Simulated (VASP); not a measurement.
# Sr2ZrGeO6 (C2/m) in VASP: single point with PBE

Aim: the single point of Sr2ZrGeO6 with PBE.

Program: VASP 6.6.1. These are calculated values, not measurements. Logs are shortened: lines on timing, memory, paths and dates and some standing lists are left out, and cuts for length are marked.

## Step 1: The cell of the first run

Symmetry: C2/m, No. 12, monoclinic system. Conventional cell: a = 9.795 Å, b = 5.655 Å, c = 5.655 Å, α = 90.00°, β = 125.26°, γ = 90.00°. Within 3.4 Å of Sr (site symmetry m) lie 12 O at 2.60 to 3.06 Å. Within 2.8 Å of Zr (site symmetry 2/m) lie 6 O at 2.09 Å. Within 2.6 Å of Ge (site symmetry 2/m) lie 6 O at 1.93 Å. Within 2.6 Å of O (site symmetry 1) lie 1 Ge at 1.93 Å and 1 Zr at 2.09 Å. O (site symmetry m) has 1 Ge at 1.93 Å and 1 Zr at 2.09 Å within 2.6 Å.

## Step 2: Single point, PBE

File INCAR:

```
SYSTEM = Sr2ZrGeO6
ALGO = Normal ; EDIFF = 1E-6
ENCUT = 520 ; GGA = PE
ISIF = 2 ; ISMEAR = 0
LASPH = .True. ; LCHARG = .True.
LELF = .True. ; LREAL = .False.
LVHAR = .True. ; LWAVE = .False.
NBANDS = 52 ; NELM = 80
PREC = Accurate ; SIGMA = 0.05
```

File KPOINTS:

```
k-points
0
Gamma
  6 6 6
  0 0 0
```

File POSCAR:

```
Sr2ZrGeO6
1.0
    0.0000000000      3.9989701120      3.9989701120
    3.9989701120      0.0000000000      3.9989701120
    3.9989701120      3.9989701120      0.0000000000
Sr Zr Ge O
2 1 1 6
Direct
    0.2502755640      0.2502755640      0.2518427174
    0.7497244080      0.7497244080      0.7481572545
    0.4999999860      0.4999999860      0.4999999860
    0.0000000000      0.0000000000      0.0000000000
    0.7377979623      0.2182461923      0.2615113318
    0.2622021347      0.7817539047      0.7384887652
    0.2182461923      0.7377979623      0.2615113318
    0.7817539047      0.2622021347      0.7384887652
    0.2399589077      0.2399589077      0.8025207516
    0.7600410643      0.7600410643      0.1974794704
```

Potentials or basis: VASP PAW PBE potentials, release 64 (Sr_sv, Zr_sv, Ge_d, O).

Run with:

```sh
$ cat potpaw_PBE.64/Sr_sv/POTCAR potpaw_PBE.64/Zr_sv/POTCAR potpaw_PBE.64/Ge_d/POTCAR potpaw_PBE.64/O/POTCAR > POTCAR
$ mpirun -np 1 vasp_std > vasp.out
```

OUTCAR:

```text
SYSTEM = Sr2ZrGeO6
   EDIFF = 1E-6
   ENCUT = 520
   GGA = PE
   ISIF = 2
   ISMEAR = 0
   LASPH = .True.
   LREAL = .False.
   NELM = 80
   PREC = Accurate

 ion  position               nearest neighbor table
   1  0.250  0.250  0.252-   9 2.60   7 2.70   5 2.70   8 2.70   6 2.70  10 2.84  10 2.84   6 2.96
                             8 2.96   7 2.97   5 2.97   9 3.06   3 3.45   4 3.45   4 3.46   4 3.46
   2  0.750  0.750  0.748-  10 2.60   8 2.70   6 2.70   5 2.70   7 2.70   9 2.84   9 2.84   7 2.96
                             5 2.96   8 2.97   6 2.97  10 3.06   3 3.45   4 3.45   4 3.46   4 3.46
   3  0.500  0.500  0.500-   5 2.09   7 2.09   6 2.09   8 2.09  10 2.09   9 2.09   2 3.45   1 3.45
                             1 3.46   1 3.46   2 3.46   2 3.46   1 3.47   2 3.47
   4  0.000  0.000  0.000-   6 1.93   8 1.93   7 1.93   5 1.93   9 1.93  10 1.93   2 3.45   1 3.45
                             2 3.46   2 3.46   1 3.46   1 3.46   1 3.47   2 3.47
   5  0.738  0.218  0.262-   4 1.93   3 2.09   1 2.70   2 2.70   2 2.96   1 2.97
   6  0.262  0.782  0.738-   4 1.93   3 2.09   2 2.70   1 2.70   1 2.96   2 2.97
   7  0.218  0.738  0.262-   4 1.93   3 2.09   1 2.70   2 2.70   2 2.96   1 2.97
   8  0.782  0.262  0.738-   4 1.93   3 2.09   2 2.70   1 2.70   1 2.96   2 2.97
   9  0.240  0.240  0.803-   4 1.93   3 2.09   1 2.60   2 2.84   2 2.84   1 3.06
  10  0.760  0.760  0.197-   4 1.93   3 2.09   2 2.60   1 2.84   1 2.84   2 3.06

  LATTYP: Found a face centered cubic cell.
 ALAT       =     7.9979402240

  Lattice vectors:

 A1 = (   0.0000000000,   3.9989701120,   3.9989701120)
 A2 = (   3.9989701120,   0.0000000000,   3.9989701120)
 A3 = (   3.9989701120,   3.9989701120,   0.0000000000)

Analysis of symmetry for initial positions (statically):
=====================================================================
 Subroutine PRICEL returns:
 Original cell was already a primitive cell.

 Routine SETGRP: Setting up the symmetry group for a
 face centered cubic supercell.

 Subroutine GETGRP returns: Found  4 space group operations
 (whereof  4 operations were pure point group operations)
 out of a pool of 48 trial point group operations.

The static configuration has the point symmetry C_2h.

Analysis of symmetry for dynamics (positions and initial velocities):
=====================================================================
 Subroutine PRICEL returns:
 Original cell was already a primitive cell.

 Routine SETGRP: Setting up the symmetry group for a
 face centered cubic supercell.

 Subroutine GETGRP returns: Found  4 space group operations
 (whereof  4 operations were pure point group operations)
 out of a pool of 48 trial point group operations.

The dynamic configuration has the point symmetry C_2h.

 Subroutine INISYM returns: Found  4 space group operations
 (whereof  4 operations are pure point group operations),
 and found     1 'primitive' translations

----------------------------------------------------------------------------------------

                                     Primitive cell

  volume of cell :     127.9012

  direct lattice vectors                    reciprocal lattice vectors
     0.000000000  3.998970112  3.998970112    -0.125032192  0.125032192  0.125032192
     3.998970112  0.000000000  3.998970112     0.125032192 -0.125032192  0.125032192
     3.998970112  3.998970112  0.000000000     0.125032192  0.125032192 -0.125032192

  length of vectors
     5.655397768  5.655397768  5.655397768     0.216562110  0.216562110  0.216562110

  position of ions in fractional coordinates (direct lattice)
     0.250275564  0.250275564  0.251842717
     0.749724408  0.749724408  0.748157255
     0.499999986  0.499999986  0.499999986
     0.000000000  0.000000000  0.000000000
     0.737797962  0.218246192  0.261511332
     0.262202135  0.781753905  0.738488765
     0.218246192  0.737797962  0.261511332
     0.781753905  0.262202135  0.738488765
     0.239958908  0.239958908  0.802520752
     0.760041064  0.760041064  0.197479470

  ion indices of the primitive-cell ions
   primitive index   ion index
                 1           1
                 2           2
                 3           3
                 4           4
                 5           5
                 6           6
                 7           7
                 8           8
                 9           9
                10          10

----------------------------------------------------------------------------------------

 KPOINTS: k-points

Automatic generation of k-mesh.
 Grid dimensions read from file:
 generate k-points for:    6    6    6

 Generating k-lattice:

  Cartesian coordinates                     Fractional coordinates (reciprocal lattice)
    -0.020838699  0.020838699  0.020838699     0.166666667  0.000000000  0.000000000
     0.020838699 -0.020838699  0.020838699     0.000000000  0.166666667  0.000000000
     0.020838699  0.020838699 -0.020838699     0.000000000  0.000000000  0.166666667

  Length of vectors
     0.036093685  0.036093685  0.036093685

  Shift w.r.t. Gamma in fractional coordinates (k-lattice)
     0.000000000  0.000000000  0.000000000

 Subroutine IBZKPT returns following result:
 ===========================================

 Found     68 irreducible k-points:

 Following reciprocal coordinates:
            Coordinates               Weight
  0.000000  0.000000  0.000000      1.000000
  0.166667  0.000000  0.000000      4.000000
  0.000000  0.000000  0.166667      2.000000
  0.166667  0.166667  0.166667      2.000000
  0.333333  0.000000  0.000000      4.000000
  0.000000  0.000000  0.333333      2.000000
[... 16 lines left out ...]
  0.166667  0.166667 -0.333333      2.000000
  0.500000  0.333333  0.500000      4.000000
 [... further k-points ...]
   k-points           NKPTS =     68   k-points in BZ     NKDIM =     68   number of bands    NBANDS=     52
   number of dos      NEDOS =    301   number of ions     NIONS =     10
   total plane-waves  NPLWV =  74088
   dimension x,y,z NGX =    42 NGY =   42 NGZ =   42
   dimension x,y,z NGXF=    84 NGYF=   84 NGZF=   84
   ions per type =               2   1   1   6
   NGX,Y,Z   is equivalent  to a cutoff of  12.35, 12.35, 12.35 a.u.
   NGXF,Y,Z  is equivalent  to a cutoff of  24.69, 24.69, 24.69 a.u.
 SYSTEM =  Sr2ZrGeO6
   PREC   = accura    normal or accurate (medium, high low for compatibility)
   ISTART =      0    job   : 0-new  1-cont  2-samecut
   ICHARG =      2    charge: 1-file 2-atom 10-const
   ISPIN  =      1    spin polarized calculation?
   LNONCOLLINEAR =      F non collinear calculations
   LSORBIT =      F    spin-orbit coupling
   LASPH  =      T    aspherical Exc in radial PAW
   ENCUT  =  520.0 eV  38.22 Ry    6.18 a.u.  10.52 10.52 10.52*2*pi/ulx,y,z
   NELM   =     80;   NELMIN=  2; NELMDL= -5     # of ELM steps
   EDIFF  = 0.1E-05   stopping-criterion for ELM
   LREAL  =      F    real-space projection
   EDIFFG = 0.1E-04   stopping-criterion for IOM
   NSW    =      0    number of steps for IOM
   IBRION =     -1    ionic relax: 0-MD 1-quasi-New 2-CG
   NFREE  =      0    steps in history (QN), initial steepest desc. (CG)
   ISIF   =      2    stress and relaxation
   ISYM   =      2    0-nonsym 1-usesym 2-fastsym
   POTIM  = 0.5000    time-step for ionic-motion
   TEBEG  =    0.0;   TEEND  =   0.0 temperature during run
   PSTRESS=    0.0 pullay stress
   NELECT =      82.0000    total number of electrons
   NUPDOWN=      -1.0000    fix difference up-down
   EMIN   =  10.00;   EMAX   =-10.00  energy-range for DOS
   EFERMI =   0.00;   METHOD = LEGACY
   ISMEAR =     0;   SIGMA  =   0.05  broadening in eV -4-tet -1-fermi 0-gaus
   EFERMI_NEDOS =   21; number of points for ismear=-14 and -15
   IALGO  =     38    algorithm
   IMIX   =      4    mixing-type and parameters
     AMIX     =   0.40;   BMIX     =  1.00
     AMIX_MAG =   1.60;   BMIX_MAG =  1.00
  volume/ion in A,a.u.               =      12.79        86.31
  Fermi-wavevector in a.u.,A,eV,Ry     =   1.411631  2.667596 27.112371  1.992703
  Thomas-Fermi vector in A             =   2.533463
   LORBIT       =      0    0 simple, 1 ext, 2 COOP (PROOUT), +10 PAW based schemes
   GGA     = PE    functional components
   LHFCALC =     F    Hartree Fock is set to
   AEXX    =    0.0000 exact exchange contribution
   IVDW    =     0    specifies the selected vdW correction
   LEPSILON=     F    determine dielectric tensor
   LRPA    =     F    only Hartree local field effects (RPA)
 non-spin polarized calculation
 Gauss-broadening in eV      SIGMA  =   0.05
  energy-cutoff  :      520.00
  volume of cell :      127.90
 maximum number of plane-waves:      3479
   NGX = 21   NGY = 21   NGZ = 21

 number of electron      82.0000002 magnetization

 Free energy of the ion-electron system (eV)
  ---------------------------------------------------
  ext. energy  EPLUGINS =         0.00000000
  ---------------------------------------------------
  free energy    TOTEN  =       -73.87432145 eV

  energy without entropy =      -73.87432145  energy(sigma->0) =      -73.87432145

 E-fermi :   4.2694     XC(G=0): -11.0619

 val. band max:        3.9096611233   @ k =   0.1667   0.1667   0.0000
 cond. band min:       7.7541827115   @ k =   0.5000   0.5000   0.0000
 fundamental gap:      3.8445215882
 Fermi energy:         4.2694449818

 k-point     1 :       0.0000    0.0000    0.0000
  band No.  band energies     occupation
      1     -43.5015      2.00000
      2     -28.8320      2.00000
      3     -28.7871      2.00000
      4     -21.7991      2.00000
      5     -21.7943      2.00000
      6     -21.7816      2.00000
[... 44 lines left out ...]
     51      10.7338      0.00000
     52      12.5829      0.00000

 k-point     2 :       0.1667    0.0000    0.0000
  band No.  band energies     occupation
      1     -43.5015      2.00000
      2     -28.8290      2.00000
      3     -28.7899      2.00000
      4     -21.7997      2.00000
      5     -21.7954      2.00000
      6     -21.7824      2.00000
[... 44 lines left out ...]
     51      11.0309      0.00000
     52      12.6413      0.00000
[... 1153 lines left out ...]
     51      11.9349      0.00000
     52      12.2349      0.00000

 k-point    24 :       0.5000    0.3333    0.5000
  band No.  band energies     occupation
      1     -43.5014      2.00000
      2     -28.8130      2.00000
      3     -28.8051      2.00000
      4     -21.8027      2.00000
      5     -21.7966      2.00000
      6     -21.7843      2.00000
[... 44 lines left out ...]
     51      11.8940      0.00000
     52      12.2644      0.00000

 [... further k-points ...]
[... 5 lines left out ...]
  --------------------------------------------------------------------------------------
  -------------------------------------------------------------------------------------
  Total        0.1094168      0.1094168     -0.4079570      0.2673754      0.0955883      0.0955854
  in kB        1.3706294      1.3706294     -5.1103484      3.3493265      1.1974044      1.1973676
  external PRESSURE =      -0.7896965 kB  Pullay stress =       0.0000000 kB

 VOLUME and BASIS-vectors are now :
 -----------------------------------------------------------------------------
  energy-cutoff  :      520.00
  volume of cell :      127.90
      direct lattice vectors                 reciprocal lattice vectors
     0.000000000  3.998970112  3.998970112    -0.125032192  0.125032192  0.125032192
     3.998970112  0.000000000  3.998970112     0.125032192 -0.125032192  0.125032192
     3.998970112  3.998970112  0.000000000     0.125032192  0.125032192 -0.125032192

 POSITION                                       TOTAL-FORCE (eV/Angst)
 -----------------------------------------------------------------------------------
      2.00796      2.00796      2.00169         0.000594      0.000594     -0.000494
      5.98998      5.98998      5.99625        -0.000594     -0.000594      0.000494
      3.99897      3.99897      3.99897         0.000000     -0.000000      0.000000
      0.00000      0.00000      0.00000         0.000000     -0.000000      0.000000
      1.91854      3.99621      3.82319        -0.006469      0.000410      0.006696
      6.07940      4.00173      4.17475         0.006469     -0.000410     -0.006696
      3.99621      1.91854      3.82319         0.000410     -0.006469      0.006696
      4.00173      6.07940      4.17475        -0.000410      0.006469     -0.006696
      4.16884      4.16884      1.91918        -0.006602     -0.006602     -0.006652
      3.82910      3.82910      6.07876         0.006602      0.006602      0.006652
 -----------------------------------------------------------------------------------
    total drift:                               -0.002432     -0.002432     -0.001619

  FREE ENERGIE OF THE ION-ELECTRON SYSTEM (eV)
  ---------------------------------------------------
  free  energy   TOTEN  =       -73.8743214540 eV

  energy  without entropy=      -73.8743214540  energy(sigma->0) =      -73.87432145
```

It took 12 min on 1 thread of AMD EPYC 7R43 (Zen 3), shared host; peak memory 0.5 GiB.

What came out:

- Free energy: -73.8743 eV
- Pressure: -0.1 GPa
- Largest force: 0.011 eV/Å
- Band gap on the k mesh: 3.84 eV, indirect (least direct gap 3.87 eV)

Forces in eV/Å, atoms in the order of the input:
```
Sr   0.001  0.001  0.000
Sr  -0.001 -0.001  0.000
Zr   0.000  0.000  0.000
Ge   0.000  0.000  0.000
O   -0.006  0.000  0.007
O    0.006  0.000 -0.007
O    0.000 -0.006  0.007
O    0.000  0.006 -0.007
O   -0.007 -0.007 -0.007
O    0.007  0.007  0.007
```

A k mesh can miss the band edges.
